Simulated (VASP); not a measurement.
# SbAs (R-3m) in VASP: electric field gradients with PBE

Aim: the electric field gradients of SbAs with PBE.

All numbers are computed with VASP 6.6.1; they aren't measurements. Logs are shortened: lines on timing, memory, paths and dates and some standing lists are left out, and cuts for length are marked.

### Step 1. The crystal as given

The structure is trigonal, space group R-3m (No. 166). Conventional cell: a = 4.025 Å, b = 4.025 Å, c = 10.837 Å, α = 90.00°, β = 90.00°, γ = 120.00°. Around Sb (site symmetry -3m) lie 6 As at 2.94 Å. As (site symmetry -3m) is surrounded by 6 Sb at 2.94 Å.

Measurements of this composition are mostly on another form, of space group No. 160.

### Step 2. Electric field gradients, PBE

INCAR reads:

```
SYSTEM = SbAs
PREC = Accurate
ENCUT = 520
EDIFF = 1E-8
ISMEAR = -1
SIGMA = 0.05
LREAL = .FALSE.
LASPH = .TRUE.
NELM = 100
ALGO = Normal
ISIF = 2
LWAVE = .FALSE.
LCHARG = .FALSE.
GGA = PE
LEFG = .TRUE.
NBANDS = 12
```

KPOINTS reads:

```
regular mesh
0
G
  10 10 10
  0 0 0
```

POSCAR reads:

```
SbAs
1.0
    2.0127488605      1.1620610964      3.6123300000
   -2.0127488605      1.1620610964      3.6123300000
    0.0000000000     -2.3241221929      3.6123300000
Sb As
1 1
Direct
    0.5000000000      0.5000000000      0.5000000000
    0.0000000000      0.0000000000      0.0000000000
```

Potentials or basis: VASP PAW PBE potentials, release 64 (Sb, As).

Launch:

```sh
$ cat potpaw_PBE.64/Sb/POTCAR potpaw_PBE.64/As/POTCAR > POTCAR
$ mpirun -np 1 vasp_std > vasp.out
```

OUTCAR:

```text
SYSTEM = SbAs
   PREC = Accurate
   ENCUT = 520
   EDIFF = 1E-8
   ISMEAR = -1
   LREAL = .FALSE.
   LASPH = .TRUE.
   NELM = 100
   ISIF = 2
   GGA = PE

 ion  position               nearest neighbor table
   1  0.500  0.500  0.500-   2 2.94   2 2.94   2 2.94   2 2.94   2 2.94   2 2.94
   2  0.000  0.000  0.000-   1 2.94   1 2.94   1 2.94   1 2.94   1 2.94   1 2.94

  LATTYP: Found a trigonal (rhomboedric) cell.
 ALAT       =     4.2954012614
 COS(alpha) =     0.5608613182

  Lattice vectors:

 A1 = (   2.0127488605,   1.1620610964,   3.6123300000)
 A2 = (  -2.0127488605,   1.1620610964,   3.6123300000)
 A3 = (   0.0000000000,  -2.3241221929,   3.6123300000)

Analysis of symmetry for initial positions (statically):
=====================================================================
 Subroutine PRICEL returns:
 Original cell was already a primitive cell.

 Routine SETGRP: Setting up the symmetry group for a
 trigonal (rhombohedral) supercell.

 Subroutine GETGRP returns: Found 12 space group operations
 (whereof 12 operations were pure point group operations)
 out of a pool of 12 trial point group operations.

The static configuration has the point symmetry D_3d.

Analysis of symmetry for dynamics (positions and initial velocities):
=====================================================================
 Subroutine PRICEL returns:
 Original cell was already a primitive cell.

 Routine SETGRP: Setting up the symmetry group for a
 trigonal (rhombohedral) supercell.

 Subroutine GETGRP returns: Found 12 space group operations
 (whereof 12 operations were pure point group operations)
 out of a pool of 12 trial point group operations.

The dynamic configuration has the point symmetry D_3d.

 Subroutine INISYM returns: Found 12 space group operations
 (whereof 12 operations are pure point group operations),
 and found     1 'primitive' translations

----------------------------------------------------------------------------------------

                                     Primitive cell

  volume of cell :      50.6941

  direct lattice vectors                    reciprocal lattice vectors
[... 130 lines left out ...]
  ---------------------------------------------------
  free energy    TOTEN  =        -8.67591389 eV

  energy without entropy =       -8.66805068  energy(sigma->0) =       -8.67198229

 E-fermi :   6.3875     XC(G=0):  -9.8764

 val. band max:        6.3843472582   @ k =   0.3000   0.2000   0.2000
 cond. band min:       6.4045351408   @ k =   0.4000  -0.0000  -0.0000
 fundamental gap:      0.0201878826
 Fermi energy:         6.3875234456

 k-point     1 :       0.0000    0.0000    0.0000
  band No.  band energies     occupation
      1      -6.9710      2.00000
      2       1.2236      2.00000
      3       3.9327      2.00000
      4       5.1113      2.00000
      5       5.1113      2.00000
      6       9.9375      0.00000
      7       9.9375      0.00000
      8      10.3804      0.00000
      9      11.1291      0.00000
     10      12.2486      0.00000
     11      12.2486      0.00000
     12      14.1018      0.00000
[... 331 lines left out ...]
 k-point    24 :       0.4000    0.3000    0.0000
  band No.  band energies     occupation
      1      -5.1980      2.00000
      2      -1.4138      2.00000
      3       2.2216      2.00000
      4       2.7345      2.00000
      5       3.4878      2.00000
      6       9.6485      0.00000
      7      10.4848      0.00000
      8      11.0596      0.00000
      9      11.1247      0.00000
     10      16.1883      0.00000
     11      16.7796      0.00000
     12      17.1022      0.00000

 [... further k-points ...]
[... 5 lines left out ...]
  --------------------------------------------------------------------------------------
  -------------------------------------------------------------------------------------
  Total        0.0902189      0.0902189     -1.2490459     -0.0000000      0.0000000     -0.0000000
  in kB        2.8513508      2.8513508    -39.4758733     -0.0000000      0.0000000     -0.0000000
  external PRESSURE =     -11.2577239 kB  Pullay stress =       0.0000000 kB

 VOLUME and BASIS-vectors are now :
 -----------------------------------------------------------------------------
  energy-cutoff  :      520.00
  volume of cell :       50.69
      direct lattice vectors                 reciprocal lattice vectors
     2.012748860  1.162061096  3.612330000     0.248416486  0.143423325  0.092276545
    -2.012748860  1.162061096  3.612330000    -0.248416486  0.143423325  0.092276545
     0.000000000 -2.324122193  3.612330000     0.000000000 -0.286846651  0.092276545

 POSITION                                       TOTAL-FORCE (eV/Angst)
 -----------------------------------------------------------------------------------
      0.00000     -0.00000      5.41850        -0.000000      0.000000     -0.000000
      0.00000      0.00000      0.00000         0.000000     -0.000000      0.000000
 -----------------------------------------------------------------------------------
    total drift:                               -0.000000     -0.000000     -0.000000

  FREE ENERGIE OF THE ION-ELECTRON SYSTEM (eV)
  ---------------------------------------------------
  free  energy   TOTEN  =        -8.6759138874 eV

  energy  without entropy=       -8.6680506839  energy(sigma->0) =       -8.67198229

 Electric field gradients (V/A^2)
---------------------------------------------------------------------
 ion       V_xx      V_yy      V_zz      V_xy      V_xz      V_yz
---------------------------------------------------------------------
   1     -12.678   -12.678    25.356    -0.000     0.000     0.000
   2     -20.769   -20.769    41.539    -0.000    -0.000     0.000
---------------------------------------------------------------------

 Electric field gradients after diagonalization (V/A^2)
 (convention: |V_zz| > |V_xx| > |V_yy|)
----------------------------------------------------------------------
 ion       V_xx      V_yy      V_zz     asymmetry (V_yy - V_xx)/ V_zz
----------------------------------------------------------------------
   1     -12.678   -12.678    25.356       0.000
   2     -20.769   -20.769    41.539       0.000
----------------------------------------------------------------------

           NMR quadrupolar parameters

 Cq : quadrupolar parameter    Cq=e*Q*V_zz/h
 eta: asymmetry parameters     (V_yy - V_xx)/ V_zz
 Q  : nuclear electric quadrupole moment in mb (millibarn)
----------------------------------------------------------------------
 ion       Cq(MHz)       eta       Q (mb)
----------------------------------------------------------------------
   1       0.061       0.000       1.000
   2       0.100       0.000       1.000
----------------------------------------------------------------------
```

OSZICAR:

```text
N       E                     dE             d eps       ncg     rms          rms(c)
DAV:   1     0.247734606464E+02    0.24773E+02   -0.39170E+03  2784   0.687E+02
DAV:   2    -0.723673410144E+01   -0.32010E+02   -0.30837E+02  3860   0.102E+02
DAV:   3    -0.873425775388E+01   -0.14975E+01   -0.14693E+01  3448   0.215E+01
DAV:   4    -0.874536136724E+01   -0.11104E-01   -0.11102E-01  3260   0.224E+00
DAV:   5    -0.874545148243E+01   -0.90115E-04   -0.90114E-04  3400   0.225E-01    0.278E+00
DAV:   6    -0.867128167678E+01    0.74170E-01   -0.38104E-01  3020   0.187E+00    0.164E+00
DAV:   7    -0.867477023157E+01   -0.34886E-02   -0.22128E-02  3444   0.797E-01    0.707E-01
DAV:   8    -0.867578444158E+01   -0.10142E-02   -0.21700E-03  3092   0.234E-01    0.107E-01
DAV:   9    -0.867590305828E+01   -0.11862E-03   -0.51771E-04  3320   0.105E-01    0.541E-02
DAV:  10    -0.867591245214E+01   -0.93939E-05   -0.62707E-05  3256   0.473E-02    0.145E-02
DAV:  11    -0.867591401933E+01   -0.15672E-05   -0.14971E-06  3364   0.703E-03    0.213E-03
DAV:  12    -0.867591372523E+01    0.29410E-06   -0.28571E-07  3264   0.319E-03    0.133E-03
DAV:  13    -0.867591383032E+01   -0.10509E-06   -0.94269E-09  2944   0.598E-04    0.411E-04
DAV:  14    -0.867591387745E+01   -0.47136E-07   -0.16622E-09  1852   0.225E-04    0.102E-04
DAV:  15    -0.867591388736E+01   -0.99014E-08   -0.16666E-10  1656   0.807E-05
   1 F= -.86759139E+01 E0= -.86719823E+01  d E =-.786320E-02
```

Run time: 39 s. Hardware: 1 thread of Intel Xeon Platinum 8488C (Sapphire Rapids), shared host; peak memory 0.22 GiB.

Results:

```
Free energy            : -8.6759 eV
Pressure               : -1.1 GPa
Band gap on the k mesh : none (metal or under the smearing width)
```

Electric field gradients, principal values (V/Å²):
```tsv
atom	Vxx	Vyy	Vzz
1 Sb	-12.678	-12.678	25.356
2 As	-20.769	-20.769	41.539
```

Spin-orbit coupling is left out, which matters for the levels of Sb.
